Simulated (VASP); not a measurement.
# Ba16H31 (a cell with a defect) in VASP: single point with r2SCAN

Aim: the single point of Ba16H31 (a cell with a defect) with r2SCAN.

Program: VASP 6.6.1. These are calculated values, not measurements. Logs are shortened: lines on timing, memory, paths and dates and some standing lists are left out, and cuts for length are marked.

### 1 The cell of the first run

The cell holds a defect, 47 atoms: a = 11.193 Å, b = 11.193 Å, c = 11.193 Å, α = 105.11°, β = 136.45°, γ = 90.83°.

### 2 Single point, r2SCAN

Contents of POSCAR:

```
Ba16H31
1.0
   -6.8047246900      4.1522733800      7.8566309300
    6.8047246900     -4.1522733800      7.8566309300
    6.8047246900      4.1522733800     -7.8566309300
Ba H
16 31
Direct
    0.3217816632      0.0727382307      0.0067721371
    0.3192448855      0.5696787752      0.5059019796
    0.8192651985      0.0727055495      0.5045040140
    0.8168490492      0.5699463089      0.0032519901
    0.1843077303      0.4248754138      0.9935166129
    0.1840855953      0.9240171801      0.4933430100
    0.6827817154      0.4335590411      0.5036184553
    0.6851903187      0.9271178466      0.9947828613
    0.1841542144      0.1869116142      0.2571789094
    0.1840287464      0.6880026739      0.7570458233
    0.6830046187      0.1871543491      0.7561993746
    0.6843703928      0.6879926824      0.2571861981
    0.3194855572      0.3107869142      0.7448017111
    0.3177548022      0.8095146644      0.2451940631
    0.8179471561      0.3113565386      0.2469218328
    0.8233862611      0.8153682597      0.7453304437
    0.4625562549      0.1038640939      0.8831130608
    0.4595290818      0.6004662232      0.3736808690
    0.9737647954      0.1038328154      0.3948169469
    0.9798666512      0.6009233241      0.8938639912
    0.0359385664      0.3954020596      0.1120168807
    0.0384418793      0.8966817238      0.6117992992
    0.5315767269      0.3917458017      0.6135095275
    0.5364353182      0.8952996951      0.1120067553
    0.0390958034      0.4228485489      0.6397908366
    0.0409130790      0.9268343098      0.1411826811
    0.5365633808      0.4226739074      0.1379830964
    0.5392513661      0.9271525870      0.6397994400
    0.4669029936      0.0764093367      0.3627474094
    0.4676368374      0.5762899540      0.8622203408
    0.9695371223      0.0815627028      0.8651079295
    0.9688263749      0.5784602538      0.3631292532
    0.3412263720      0.1401199415      0.5520685069
    0.3428878427      0.6413817425      0.0521148068
    0.8427938883      0.1446006950      0.0551363547
    0.8438803991      0.6435766790      0.5528754304
    0.1602569095      0.3556729565      0.4483893515
    0.1667714901      0.8583136821      0.9527974199
    0.6608182305      0.3560508512      0.9490950646
    0.6587830332      0.8582035254      0.4448461443
    0.1621669548      0.2111020678      0.8023494360
    0.1597645454      0.7089105035      0.3019589380
    0.6616428848      0.2150779788      0.3072350486
    0.3436462372      0.2881896183      0.2012730092
    0.3416725745      0.7864946657      0.6988187165
    0.8398745812      0.2882016531      0.6974014920
    0.8410049500      0.7863934207      0.1977216734
```

Contents of INCAR.step1:

```
PREC = Accurate
ENCUT = 520
ISMEAR = 0
SIGMA = 0.01
LREAL = Auto
LASPH = T
NELM = 80
NELECT = 192.0
NBANDS = 124
GGA = PE
ALGO = Normal
EDIFF = 1E-4
LWAVE = T
LCHARG = F
```

Contents of INCAR.step2:

```
PREC = Accurate
ENCUT = 520
EDIFF = 1E-6
ISMEAR = 0
SIGMA = 0.01
LREAL = Auto
LASPH = T
NELM = 80
ALGO = Normal
ISIF = 2
LWAVE = F
LCHARG = F
METAGGA = R2SCAN
LMIXTAU = T
NELECT = 192.0
NBANDS = 124
ISTART = 1
```

Contents of KPOINTS:

```
Automatic mesh
0
Gamma
  1 1 1
  0.25 0.25 0.25
```

Potentials or basis: VASP PAW PBE potentials, release 64 (Ba_sv, H).

On the command line:

```
$ cat potpaw_PBE.64/Ba_sv/POTCAR potpaw_PBE.64/H/POTCAR > POTCAR
$ cp INCAR.step1 INCAR
$ mpirun -np 1 vasp_std > vasp.out
$ cp INCAR.step2 INCAR
$ mpirun -np 1 vasp_std > vasp.out
```

OUTCAR:

```text
PREC = Accurate
   ENCUT = 520
   EDIFF = 1E-6
   ISMEAR = 0
   LREAL = Auto
   LASPH = T
   NELM = 80
   ISIF = 2
   METAGGA = R2SCAN
   NELECT = 192.0
   ISTART = 1

 ion  position               nearest neighbor table
   1  0.322  0.073  0.007-  38 2.60  43 2.61  41 2.61  44 2.66  17 2.81  10 4.00   9 4.04   3 4.13
                             3 4.17   5 4.25   7 4.34  15 4.40  16 4.41  13 4.43  14 4.48   8 4.48
   2  0.319  0.570  0.506-  37 2.59  42 2.62  45 2.66   9 3.99  10 4.03   4 4.13   4 4.17   6 4.27
                             8 4.28   7 4.38  13 4.42  14 4.44  15 4.45   5 4.51  16 4.51
   3  0.819  0.073  0.505-  40 2.60  43 2.61  41 2.61  46 2.66  19 2.81  12 4.00  11 4.04   1 4.13
                             1 4.17   5 4.25   7 4.34  15 4.40  16 4.41  13 4.44  14 4.48   8 4.49
   4  0.817  0.570  0.003-  39 2.60  42 2.62  47 2.66  11 3.98  12 4.03   2 4.13   2 4.17   6 4.27
                             8 4.28   7 4.38  13 4.43  14 4.44  15 4.46   5 4.51  16 4.51
   5  0.184  0.425  0.994-  34 2.61  46 2.62  44 2.62  41 2.63  18 2.81  20 2.82  13 4.00  14 4.01
                             7 4.15   7 4.16   3 4.25   1 4.25  10 4.44  12 4.44  11 4.46   9 4.46
   6  0.184  0.924  0.493-  33 2.60  45 2.61  47 2.61  42 2.63  22 2.80  14 3.98  13 4.03   8 4.15
                             8 4.15   2 4.27   4 4.27  11 4.44   9 4.44  12 4.44  10 4.44   1 4.50
   7  0.683  0.434  0.504-  44 2.61  46 2.61  36 2.62  43 2.70  23 2.81  16 3.96  15 4.09   5 4.15
                             5 4.16   1 4.34   3 4.34   4 4.38   2 4.38   9 4.43  11 4.43  12 4.46
   8  0.685  0.927  0.995-  35 2.60  45 2.62  47 2.62  15 4.01  16 4.03   6 4.15   6 4.15   4 4.28
                             2 4.28  11 4.42   9 4.42  10 4.46  12 4.46   1 4.48   3 4.49
   9  0.184  0.187  0.257-  33 2.60  44 2.61  35 2.61  37 2.64  26 2.76   2 3.99   1 4.04  11 4.14
[... 32 lines left out ...]
  34  0.343  0.641  0.052-  12 2.60  10 2.60   5 2.61  14 2.66
  35  0.843  0.145  0.055-   8 2.60   9 2.61  11 2.61  15 2.64
  36  0.844  0.644  0.553-  10 2.59  12 2.59   7 2.62  16 2.64
  37  0.160  0.356  0.448-   2 2.59  13 2.60  15 2.62   9 2.64
  38  0.167  0.858  0.953-   1 2.60  14 2.61  16 2.61  10 2.63
  39  0.661  0.356  0.949-   4 2.60  13 2.60  15 2.62  11 2.64
  40  0.659  0.858  0.445-   3 2.60  14 2.61  16 2.61  12 2.63
  41  0.162  0.211  0.802-  13 2.59   1 2.61   3 2.61   5 2.63
  42  0.160  0.709  0.302-  14 2.60   4 2.62   2 2.62   6 2.63
  43  0.662  0.215  0.307-  15 2.59   3 2.61   1 2.61   7 2.70
  44  0.344  0.288  0.201-   9 2.61   7 2.61   5 2.62   1 2.66
  45  0.342  0.786  0.699-  10 2.60   6 2.61   8 2.62   2 2.66
  46  0.840  0.288  0.697-  11 2.61   7 2.61   5 2.62   3 2.66
  47  0.841  0.786  0.198-  12 2.60   6 2.61   8 2.62   4 2.66

  LATTYP: Found a body centered orthorhombic cell.
 ALAT       =     8.3045467600
 B/A-ratio  =     1.6387949606
 C/A-ratio  =     1.8921275675

  Lattice vectors:

 A1 = (   6.8047246900,   4.1522733800,   7.8566309300)
 A2 = (  -6.8047246900,  -4.1522733800,   7.8566309300)
 A3 = (   6.8047246900,  -4.1522733800,  -7.8566309300)

Analysis of symmetry for initial positions (statically):
=====================================================================
 Subroutine PRICEL returns:
 Original cell was already a primitive cell.

 Routine SETGRP: Setting up the symmetry group for a
 body centered orthorhombic supercell.

 Subroutine GETGRP returns: Found  1 space group operations
 (whereof  1 operations were pure point group operations)
 out of a pool of  8 trial point group operations.

The static configuration has the point symmetry C_1 .

Analysis of symmetry for dynamics (positions and initial velocities):
=====================================================================
 Subroutine PRICEL returns:
 Original cell was already a primitive cell.

 Routine SETGRP: Setting up the symmetry group for a
 body centered orthorhombic supercell.

 Subroutine GETGRP returns: Found  1 space group operations
 (whereof  1 operations were pure point group operations)
 out of a pool of  8 trial point group operations.

The dynamic configuration has the point symmetry C_1 .

 Subroutine INISYM returns: Found  1 space group operations
 (whereof  1 operations are pure point group operations),
 and found     1 'primitive' translations

----------------------------------------------------------------------------------------

                                     Primitive cell

  volume of cell :     887.9589

  direct lattice vectors                    reciprocal lattice vectors
    -6.804724690  4.152273380  7.856630930     0.000000000  0.120415964  0.063640510
     6.804724690 -4.152273380  7.856630930     0.073478358  0.000000000  0.063640510
[... 105 lines left out ...]

 KPOINTS: Automatic mesh

Automatic generation of k-mesh.
 Grid dimensions read from file:
 generate k-points for:    1    1    1

 Generating k-lattice:

  Cartesian coordinates                     Fractional coordinates (reciprocal lattice)
     0.000000000  0.120415964  0.063640510     1.000000000  0.000000000  0.000000000
     0.073478358  0.000000000  0.063640510     0.000000000  1.000000000  0.000000000
     0.073478358  0.120415964  0.000000000     0.000000000  0.000000000  1.000000000

  Length of vectors
     0.136198821  0.097206912  0.141064076

  Shift w.r.t. Gamma in fractional coordinates (k-lattice)
     0.250000000  0.250000000  0.250000000

 Subroutine IBZKPT returns following result:
 ===========================================

 Found      1 irreducible k-points:

 Following reciprocal coordinates:
            Coordinates               Weight
  0.250000  0.250000  0.250000      2.000000
   k-points           NKPTS =      1   k-points in BZ     NKDIM =      1   number of bands    NBANDS=    124
   number of dos      NEDOS =    301   number of ions     NIONS =     47
   total plane-waves  NPLWV = 592704
   dimension x,y,z NGX =    84 NGY =   84 NGZ =   84
   dimension x,y,z NGXF=   168 NGYF=  168 NGZF=  168
   ions per type =              16  31
   NGX,Y,Z   is equivalent  to a cutoff of  12.48, 12.48, 12.48 a.u.
   NGXF,Y,Z  is equivalent  to a cutoff of  24.95, 24.95, 24.95 a.u.
 SYSTEM =  unknown system
   PREC   = accura    normal or accurate (medium, high low for compatibility)
   ISTART =      1    job   : 0-new  1-cont  2-samecut
   ICHARG =      0    charge: 1-file 2-atom 10-const
   ISPIN  =      1    spin polarized calculation?
   LNONCOLLINEAR =      F non collinear calculations
   LSORBIT =      F    spin-orbit coupling
   LASPH  =      T    aspherical Exc in radial PAW
   ENCUT  =  520.0 eV  38.22 Ry    6.18 a.u.  20.81 20.81 20.81*2*pi/ulx,y,z
   NELM   =     80;   NELMIN=  2; NELMDL=  0     # of ELM steps
   EDIFF  = 0.1E-05   stopping-criterion for ELM
   LREAL  =      T    real-space projection
   EDIFFG = 0.1E-04   stopping-criterion for IOM
   NSW    =      0    number of steps for IOM
   IBRION =     -1    ionic relax: 0-MD 1-quasi-New 2-CG
   NFREE  =      0    steps in history (QN), initial steepest desc. (CG)
   ISIF   =      2    stress and relaxation
   ISYM   =      2    0-nonsym 1-usesym 2-fastsym
   POTIM  = 0.5000    time-step for ionic-motion
   TEBEG  =    0.0;   TEEND  =   0.0 temperature during run
   PSTRESS=    0.0 pullay stress
   NELECT =     192.0000    total number of electrons
   NUPDOWN=      -1.0000    fix difference up-down
   EMIN   =  10.00;   EMAX   =-10.00  energy-range for DOS
   EFERMI =   0.00;   METHOD = LEGACY
   ISMEAR =     0;   SIGMA  =   0.01  broadening in eV -4-tet -1-fermi 0-gaus
   EFERMI_NEDOS =   21; number of points for ismear=-14 and -15
   IALGO  =     38    algorithm
   IMIX   =      4    mixing-type and parameters
     AMIX     =   0.40;   BMIX     =  1.00
     AMIX_MAG =   1.60;   BMIX_MAG =  1.00
  volume/ion in A,a.u.               =      18.89       127.49
  Fermi-wavevector in a.u.,A,eV,Ry     =   0.982602  1.856848 13.136515  0.965507
  Thomas-Fermi vector in A             =   2.113697
   LORBIT       =      0    0 simple, 1 ext, 2 COOP (PROOUT), +10 PAW based schemes
   METAGGA = R2SCAN    functional components
   LHFCALC =     F    Hartree Fock is set to
   AEXX    =    0.0000 exact exchange contribution
   IVDW    =     0    specifies the selected vdW correction
   LEPSILON=     F    determine dielectric tensor
   LRPA    =     F    only Hartree local field effects (RPA)
 non-spin polarized calculation
 Gauss-broadening in eV      SIGMA  =   0.01
  energy-cutoff  :      520.00
  volume of cell :      887.96
 maximum number of plane-waves:     23892
 NGX is ok and might be reduce to    84
   NGX = 41   NGY = 41   NGZ = 41

 number of electron     191.9999999 magnetization

 Free energy of the ion-electron system (eV)
  ---------------------------------------------------
  ext. energy  EPLUGINS =         0.00000000
  ---------------------------------------------------
  free energy    TOTEN  =      -555.04267415 eV

  energy without entropy =     -555.04267415  energy(sigma->0) =     -555.04267415

 E-fermi :   2.7895     XC(G=0):  -8.7454

 val. band max:        2.7288040255   @ k =   0.2500   0.2500   0.2500
 cond. band min:       3.2381257403   @ k =   0.2500   0.2500   0.2500
 fundamental gap:      0.5093217148
 Fermi energy:         2.7895483301

 k-point     1 :       0.2500    0.2500    0.2500
  band No.  band energies     occupation
      1     -27.1361      2.00000
      2     -27.1342      2.00000
      3     -27.1219      2.00000
      4     -27.1143      2.00000
      5     -27.1018      2.00000
      6     -27.0888      2.00000
[... 100 lines left out ...]
    107       3.9425      0.00000
    108       3.9892      0.00000
 [bands above 108 left out]

------------------------ aborting loop because EDIFF is reached ----------------------------------------

  FORCE on cell =-STRESS in cart. coord.  units (eV):
  Direction    XX          YY          ZZ          XY          YZ          ZX
  --------------------------------------------------------------------------------------
  -------------------------------------------------------------------------------------
  Total        2.0864307     12.5186678      6.2168926      0.0011971      0.0174590      0.5433773
  in kB        3.7646248     22.5879000     11.2173715      0.0021601      0.0315018      0.9804360
  external PRESSURE =      12.5232988 kB  Pullay stress =       0.0000000 kB

 VOLUME and BASIS-vectors are now :
 -----------------------------------------------------------------------------
  energy-cutoff  :      520.00
  volume of cell :      887.96
      direct lattice vectors                 reciprocal lattice vectors
    -6.804724690  4.152273380  7.856630930     0.000000000  0.120415964  0.063640510
     6.804724690 -4.152273380  7.856630930     0.073478358  0.000000000  0.063640510
     6.804724690  4.152273380 -7.856630930     0.073478358  0.120415964  0.000000000

 POSITION                                       TOTAL-FORCE (eV/Angst)
 -----------------------------------------------------------------------------------
     -1.64859      1.06222      3.04639        -0.010838     -0.007467     -0.006352
      5.14666      1.06077      3.00926        -0.011895      0.024097      0.031616
     -1.64712      5.19476      3.04418        -0.014093      0.007876     -0.003507
     -1.65798      1.03871     10.86999        -0.013580     -0.022701      0.025210
      8.39760      3.12645     -3.01957         0.024316      0.002543      0.006395
      8.39209     -1.02390      4.82994         0.016124     -0.004956      0.011154
[... 39 lines left out ...]
      0.99164      5.18650      3.38365         0.000645      0.003755     -0.003044
      0.97383      1.04776     11.23244         0.007646     -0.005402     -0.004752
 -----------------------------------------------------------------------------------
    total drift:                                0.000053      0.000523     -0.001440

  FREE ENERGIE OF THE ION-ELECTRON SYSTEM (eV)
  ---------------------------------------------------
  free  energy   TOTEN  =      -555.0426741530 eV

  energy  without entropy=     -555.0426741530  energy(sigma->0) =     -555.04267415
```

It took 36 min on 1 thread of AMD EPYC 7R43 (Zen 3), shared host; peak memory 1.2 GiB.

What came out:

* Free energy: -555.0427 eV
* Largest force: 0.041 eV/Å

Forces on the atoms (eV/Å):
```
Ba  -0.011 -0.007 -0.006
Ba  -0.012  0.024  0.032
Ba  -0.014  0.008 -0.004
Ba  -0.014 -0.023  0.025
Ba   0.024  0.003  0.006
Ba   0.016 -0.005  0.011
Ba   0.014  0.001  0.002
Ba  -0.006  0.006  0.011
Ba  -0.014  0.006  0.003
Ba  -0.019  0.001  0.005
Ba  -0.016 -0.005  0.005
Ba  -0.018  0.002  0.005
Ba   0.012 -0.003 -0.008
Ba   0.016  0.000 -0.018
Ba   0.020  0.001 -0.006
Ba   0.031 -0.001 -0.025
H    0.004  0.002 -0.002
H    0.008  0.000  0.001
H   -0.001 -0.001  0.002
H    0.005  0.001  0.000
H   -0.005  0.002  0.000
H   -0.004 -0.002  0.006
H   -0.006 -0.002 -0.004
H    0.000  0.001 -0.002
H    0.003 -0.002 -0.006
H    0.005 -0.004 -0.003
H   -0.002 -0.003  0.000
H    0.002  0.000 -0.003
H   -0.005  0.001  0.002
H    0.001 -0.002 -0.002
H   -0.004  0.000 -0.001
H    0.004 -0.001 -0.005
H   -0.003  0.000 -0.001
H   -0.001 -0.002 -0.008
H    0.007  0.000 -0.010
H   -0.003  0.000 -0.001
H    0.000  0.001  0.000
H   -0.003  0.005  0.002
H   -0.001 -0.001  0.000
H   -0.006 -0.004  0.002
H   -0.003  0.000 -0.004
H   -0.005  0.004  0.011
H   -0.004 -0.003  0.000
H   -0.002 -0.002 -0.002
H    0.001  0.005 -0.003
H    0.001  0.004 -0.003
H    0.008 -0.005 -0.005
```

Levels at points of the mesh, in eV from the Fermi level:
```tsv
k point	band 93	band 94	band 95	band 96	band 97	band 98	band 99	band 100
(0.25, 0.25, 0.25)	-3.67	-3.66	-3.64	-0.06	0.45	0.48	0.49	0.56
```

Caveat: the k points lie up to 0.86 Å⁻¹ apart, too coarse for converged energies, forces and pressures; the cell carries a net charge on a neutralising background, which shifts energy and pressure; the cell is charged against a uniform background, so pressure and absolute levels hang on convention; the PAW data sets were made with another functional, which shifts forces and pressure a little; spin-orbit coupling is left out, which moves the levels of the heavy elements.
